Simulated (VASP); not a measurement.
# Cs2Pt (P6_3/mmc) in VASP: single point with r2SCAN

Aim: the single point of Cs2Pt with r2SCAN.

All numbers are computed with VASP 6.6.1; they aren't measurements. Logs are shortened: lines on timing, memory, paths and dates and some standing lists are left out, and cuts for length are marked.

### Step 1. The cell of the first run

Symmetry: P6_3/mmc, No. 194, hexagonal system. Conventional cell: a = 5.776 Å, b = 5.776 Å, c = 7.895 Å, α = 90.00°, β = 90.00°, γ = 120.00°. Cs (site symmetry -6m2) has 5 Pt at 3.33 to 3.95 Å and 6 Cs at 3.87 Å within 4.4 Å. Cs (site symmetry -3m) has 8 Cs at 3.87 to 3.95 Å and 6 Pt at 3.87 Å within 5.1 Å. Pt (site symmetry -6m2) has 11 Cs at 3.33 to 3.95 Å within 4.4 Å.

### Step 2. Single point, r2SCAN

POSCAR

```
Cs2Pt
1.0
    5.7759133659      0.0000000000      0.0000000000
   -2.8879566830      5.0020877049      0.0000000000
    0.0000000000      0.0000000000      7.8945207267
Cs Pt
4 2
Direct
    0.6666666667      0.3333333333      0.2500000000
    0.3333333333      0.6666666667      0.7500000000
    0.0000000000      0.0000000000      0.0000000000
    0.0000000000      0.0000000000      0.5000000000
    0.6666666667      0.3333333333      0.7500000000
    0.3333333333      0.6666666667      0.2500000000
```

INCAR.step1

```
PREC     = Accurate       # precision mode
ENCUT    = 520            # plane-wave cutoff, eV
ISMEAR   = -1             # smearing method
SIGMA    = 0.01           # smearing width, eV
LREAL    = False          # projectors in reciprocal space
LASPH    = True           # aspherical terms in the spheres
NELM     = 80             # most SCF steps
NBANDS   = 37             # bands
GGA      = PE             # functional
ALGO     = Normal         # electronic algorithm
EDIFF    = 1E-4           # SCF threshold, eV
LWAVE    = True           # write WAVECAR
LCHARG   = False          # write CHGCAR
```

INCAR.step2

```
PREC     = Accurate       # precision mode
ENCUT    = 520            # plane-wave cutoff, eV
EDIFF    = 1E-6           # SCF threshold, eV
ISMEAR   = -1             # smearing method
SIGMA    = 0.01           # smearing width, eV
LREAL    = False          # projectors in reciprocal space
LASPH    = True           # aspherical terms in the spheres
NELM     = 80             # most SCF steps
ALGO     = Normal         # electronic algorithm
ISIF     = 2              # what is computed and relaxed
LWAVE    = False          # write WAVECAR
LCHARG   = False          # write CHGCAR
METAGGA  = R2SCAN         # meta-GGA
LMIXTAU  = True         
NBANDS   = 37             # bands
ISTART   = 1
```

KPOINTS

```
regular mesh
0
Gamma
  5 5 4
```

Potentials or basis: VASP PAW PBE potentials, release 64 (Cs_sv, Pt).

The run is started by

```console
> cat potpaw_PBE.64/Cs_sv/POTCAR potpaw_PBE.64/Pt/POTCAR > POTCAR
> cp INCAR.step1 INCAR
> mpirun -np 1 vasp_std > vasp.out
> cp INCAR.step2 INCAR
> mpirun -np 1 vasp_std > vasp.out
```

OUTCAR:

```text
PREC = Accurate
   ENCUT = 520
   EDIFF = 1E-6
   ISMEAR = -1
   LREAL = False
   LASPH = True
   NELM = 80
   ISIF = 2
   METAGGA = R2SCAN
   ISTART = 1

 ion  position               nearest neighbor table
   1  0.667  0.333  0.250-
   2  0.333  0.667  0.750-
   3  0.000  0.000  0.000-
   4  0.000  0.000  0.500-
   5  0.667  0.333  0.750-
   6  0.333  0.667  0.250-

  LATTYP: Found a hexagonal cell.
 ALAT       =     5.7759133659
 C/A-ratio  =     1.3668004048

  Lattice vectors:

 A1 = (   5.7759133659,   0.0000000000,   0.0000000000)
 A2 = (  -2.8879566830,   5.0020877049,   0.0000000000)
 A3 = (   0.0000000000,   0.0000000000,   7.8945207267)

Analysis of symmetry for initial positions (statically):
=====================================================================
 Subroutine PRICEL returns:
 Original cell was already a primitive cell.

 Routine SETGRP: Setting up the symmetry group for a
 hexagonal supercell.

 Subroutine GETGRP returns: Found 24 space group operations
 (whereof 12 operations were pure point group operations)
 out of a pool of 24 trial point group operations.

The static configuration has the point symmetry D_3d.
 The point group associated with its full space group is D_6h.

Analysis of symmetry for dynamics (positions and initial velocities):
=====================================================================
 Subroutine PRICEL returns:
 Original cell was already a primitive cell.

 Routine SETGRP: Setting up the symmetry group for a
 hexagonal supercell.

 Subroutine GETGRP returns: Found 24 space group operations
 (whereof 12 operations were pure point group operations)
 out of a pool of 24 trial point group operations.

The dynamic configuration has the point symmetry D_3d.
 The point group associated with its full space group is D_6h.

 Subroutine INISYM returns: Found 24 space group operations
 (whereof 12 operations are pure point group operations),
 and found     1 'primitive' translations

----------------------------------------------------------------------------------------

                                     Primitive cell

  volume of cell :     228.0855

  direct lattice vectors                    reciprocal lattice vectors
     5.775913366  0.000000000  0.000000000     0.173132791  0.099958263  0.000000000
    -2.887956683  5.002087705  0.000000000     0.000000000  0.199916527  0.000000000
     0.000000000  0.000000000  7.894520727     0.000000000  0.000000000  0.126670134

  length of vectors
     5.775913366  5.775913366  7.894520727     0.199916527  0.199916527  0.126670134

  position of ions in fractional coordinates (direct lattice)
     0.666666667  0.333333333  0.250000000
     0.333333333  0.666666667  0.750000000
     0.000000000  0.000000000  0.000000000
     0.000000000  0.000000000  0.500000000
     0.666666667  0.333333333  0.750000000
     0.333333333  0.666666667  0.250000000

  ion indices of the primitive-cell ions
   primitive index   ion index
                 1           1
                 2           2
                 3           3
                 4           4
                 5           5
                 6           6

----------------------------------------------------------------------------------------

 KPOINTS: regular mesh

Automatic generation of k-mesh.
 Grid dimensions read from file:
 generate k-points for:    5    5    4

 Generating k-lattice:

  Cartesian coordinates                     Fractional coordinates (reciprocal lattice)
     0.034626558  0.019991653  0.000000000     0.200000000 -0.000000000  0.000000000
     0.000000000  0.039983305  0.000000000     0.000000000  0.200000000  0.000000000
     0.000000000  0.000000000  0.031667534     0.000000000  0.000000000  0.250000000

  Length of vectors
     0.039983305  0.039983305  0.031667534

  Shift w.r.t. Gamma in fractional coordinates (k-lattice)
     0.000000000  0.000000000  0.000000000

 Subroutine IBZKPT returns following result:
 ===========================================

 Found     15 irreducible k-points:

 Following reciprocal coordinates:
            Coordinates               Weight
  0.000000  0.000000  0.000000      1.000000
  0.200000  0.000000  0.000000      6.000000
  0.400000  0.000000  0.000000      6.000000
  0.200000  0.200000  0.000000      6.000000
  0.400000  0.200000  0.000000      6.000000
  0.000000  0.000000  0.250000      2.000000
  0.200000  0.000000  0.250000     12.000000
  0.400000  0.000000  0.250000     12.000000
  0.200000  0.200000  0.250000     12.000000
  0.400000  0.200000  0.250000     12.000000
  0.000000  0.000000  0.500000      1.000000
  0.200000  0.000000  0.500000      6.000000
  0.400000  0.000000  0.500000      6.000000
  0.200000  0.200000  0.500000      6.000000
  0.400000  0.200000  0.500000      6.000000
   k-points           NKPTS =     15   k-points in BZ     NKDIM =     15   number of bands    NBANDS=     37
   number of dos      NEDOS =    301   number of ions     NIONS =      6
   total plane-waves  NPLWV = 138240
   dimension x,y,z NGX =    48 NGY =   48 NGZ =   60
   dimension x,y,z NGXF=    96 NGYF=   96 NGZF=  120
   ions per type =               4   2
   NGX,Y,Z   is equivalent  to a cutoff of  13.82, 13.82, 12.64 a.u.
   NGXF,Y,Z  is equivalent  to a cutoff of  27.63, 27.63, 25.27 a.u.
 SYSTEM =  unknown system
   PREC   = accura    normal or accurate (medium, high low for compatibility)
   ISTART =      1    job   : 0-new  1-cont  2-samecut
   ICHARG =      0    charge: 1-file 2-atom 10-const
   ISPIN  =      1    spin polarized calculation?
   LNONCOLLINEAR =      F non collinear calculations
   LSORBIT =      F    spin-orbit coupling
   LASPH  =      T    aspherical Exc in radial PAW
   ENCUT  =  520.0 eV  38.22 Ry    6.18 a.u.  10.74 10.74 14.68*2*pi/ulx,y,z
   NELM   =     80;   NELMIN=  2; NELMDL=  0     # of ELM steps
   EDIFF  = 0.1E-05   stopping-criterion for ELM
   LREAL  =      F    real-space projection
   EDIFFG = 0.1E-04   stopping-criterion for IOM
   NSW    =      0    number of steps for IOM
   IBRION =     -1    ionic relax: 0-MD 1-quasi-New 2-CG
   NFREE  =      0    steps in history (QN), initial steepest desc. (CG)
   ISIF   =      2    stress and relaxation
   ISYM   =      2    0-nonsym 1-usesym 2-fastsym
   POTIM  = 0.5000    time-step for ionic-motion
   TEBEG  =    0.0;   TEEND  =   0.0 temperature during run
   PSTRESS=    0.0 pullay stress
   NELECT =      56.0000    total number of electrons
   NUPDOWN=      -1.0000    fix difference up-down
   EMIN   =  10.00;   EMAX   =-10.00  energy-range for DOS
   EFERMI =   0.00;   METHOD = LEGACY
   ISMEAR =    -1;   SIGMA  =   0.01  broadening in eV -4-tet -1-fermi 0-gaus
   EFERMI_NEDOS =   21; number of points for ismear=-14 and -15
   IALGO  =     38    algorithm
   IMIX   =      4    mixing-type and parameters
     AMIX     =   0.40;   BMIX     =  1.00
     AMIX_MAG =   1.60;   BMIX_MAG =  1.00
  volume/ion in A,a.u.               =      38.01       256.53
  Fermi-wavevector in a.u.,A,eV,Ry     =   1.025113  1.937182 14.297763  1.050856
  Thomas-Fermi vector in A             =   2.158936
   LORBIT       =      0    0 simple, 1 ext, 2 COOP (PROOUT), +10 PAW based schemes
   METAGGA = R2SCAN    functional components
   LHFCALC =     F    Hartree Fock is set to
   AEXX    =    0.0000 exact exchange contribution
   IVDW    =     0    specifies the selected vdW correction
   LEPSILON=     F    determine dielectric tensor
   LRPA    =     F    only Hartree local field effects (RPA)
 non-spin polarized calculation
  energy-cutoff  :      520.00
  volume of cell :      228.09
 maximum number of plane-waves:      6173
 NGX is ok and might be reduce to    48
   NGX = 21   NGY = 21   NGZ = 29

 number of electron      56.0000006 magnetization

 Free energy of the ion-electron system (eV)
  ---------------------------------------------------
  ext. energy  EPLUGINS =         0.00000000
  ---------------------------------------------------
  free energy    TOTEN  =      -203.51167914 eV

  energy without entropy =     -203.51167914  energy(sigma->0) =     -203.51167914

 E-fermi :   2.5812     XC(G=0):  -9.2168

 val. band max:        2.3009236062   @ k =   0.0000   0.0000   0.0000
 cond. band min:       4.3922028392   @ k =   0.0000   0.0000   0.0000
 fundamental gap:      2.0912792330
 Fermi energy:         2.5811551222

 k-point     1 :       0.0000    0.0000    0.0000
  band No.  band energies     occupation
      1     -20.6434      2.00000
      2     -20.4711      2.00000
      3     -19.8952      2.00000
      4     -19.8471      2.00000
      5      -7.7309      2.00000
      6      -7.3773      2.00000
[... 29 lines left out ...]
     36       6.2657      0.00000
     37       7.2117      0.00000

 k-point     2 :       0.2000    0.0000    0.0000
  band No.  band energies     occupation
      1     -20.6272      2.00000
      2     -20.4701      2.00000
      3     -19.8947      2.00000
      4     -19.8635      2.00000
      5      -7.8354      2.00000
      6      -7.4350      2.00000
[... 29 lines left out ...]
     36       6.4550      0.00000
     37       6.8416      0.00000

 k-point     3 :       0.4000    0.0000    0.0000
  band No.  band energies     occupation
      1     -20.5995      2.00000
      2     -20.4686      2.00000
      3     -19.8992      2.00000
      4     -19.8862      2.00000
      5      -7.9703      2.00000
      6      -7.5146      2.00000
[... 29 lines left out ...]
     36       7.0499      0.00000
     37       7.2161      0.00000
[... 401 lines left out ...]
 k-point    14 :       0.2000    0.2000    0.5000
  band No.  band energies     occupation
      1     -20.5387      2.00000
      2     -20.5387      2.00000
      3     -19.8888      2.00000
      4     -19.8888      2.00000
      5      -7.4395      2.00000
      6      -7.4395      2.00000
[... 29 lines left out ...]
     36       6.8494      0.00000
     37       7.3534      0.00000

 k-point    15 :       0.4000    0.2000    0.5000
  band No.  band energies     occupation
      1     -20.5303      2.00000
      2     -20.5303      2.00000
      3     -19.8968      2.00000
      4     -19.8968      2.00000
      5      -7.5437      2.00000
      6      -7.5437      2.00000
[... 29 lines left out ...]
     36       7.0804      0.00000
     37       7.3546      0.00000

------------------------ aborting loop because EDIFF is reached ----------------------------------------

  FORCE on cell =-STRESS in cart. coord.  units (eV):
  Direction    XX          YY          ZZ          XY          YZ          ZX
  --------------------------------------------------------------------------------------
  -------------------------------------------------------------------------------------
  Total        0.3196572      0.3196572      0.1549206     -0.0000000     -0.0000000      0.0000000
  in kB        2.2454185      2.2454185      1.0882336     -0.0000000     -0.0000000      0.0000000
  external PRESSURE =       1.8596902 kB  Pullay stress =       0.0000000 kB

 VOLUME and BASIS-vectors are now :
 -----------------------------------------------------------------------------
  energy-cutoff  :      520.00
  volume of cell :      228.09
      direct lattice vectors                 reciprocal lattice vectors
     5.775913366  0.000000000  0.000000000     0.173132791  0.099958263  0.000000000
    -2.887956683  5.002087705  0.000000000     0.000000000  0.199916527  0.000000000
     0.000000000  0.000000000  7.894520727     0.000000000  0.000000000  0.126670134

 POSITION                                       TOTAL-FORCE (eV/Angst)
 -----------------------------------------------------------------------------------
      2.88796      1.66736      1.97363         0.000000     -0.000000      0.000000
     -0.00000      3.33473      5.92089        -0.000000      0.000000      0.000000
      0.00000      0.00000      0.00000        -0.000000     -0.000000      0.000000
      0.00000      0.00000      3.94726         0.000000     -0.000000      0.000000
      2.88796      1.66736      5.92089         0.000000     -0.000000      0.000000
     -0.00000      3.33473      1.97363        -0.000000      0.000000      0.000000
 -----------------------------------------------------------------------------------
    total drift:                               -0.000000      0.000000     -0.000000

  FREE ENERGIE OF THE ION-ELECTRON SYSTEM (eV)
  ---------------------------------------------------
  free  energy   TOTEN  =      -203.5116791399 eV

  energy  without entropy=     -203.5116791399  energy(sigma->0) =     -203.51167914
```

It took 6 min on 1 thread of Intel Xeon Platinum 8488C (Sapphire Rapids), shared host; peak memory 0.43 GiB.

Results:

```
Free energy            : -203.5117 eV
Pressure               : 0.2 GPa
Band gap on the k mesh : 2.09 eV
```

Caveat: the PAW data sets were made with another functional, which shifts forces and pressure a little; spin-orbit coupling is left out, which moves the levels of the heavy elements. A k mesh can miss the band edges.
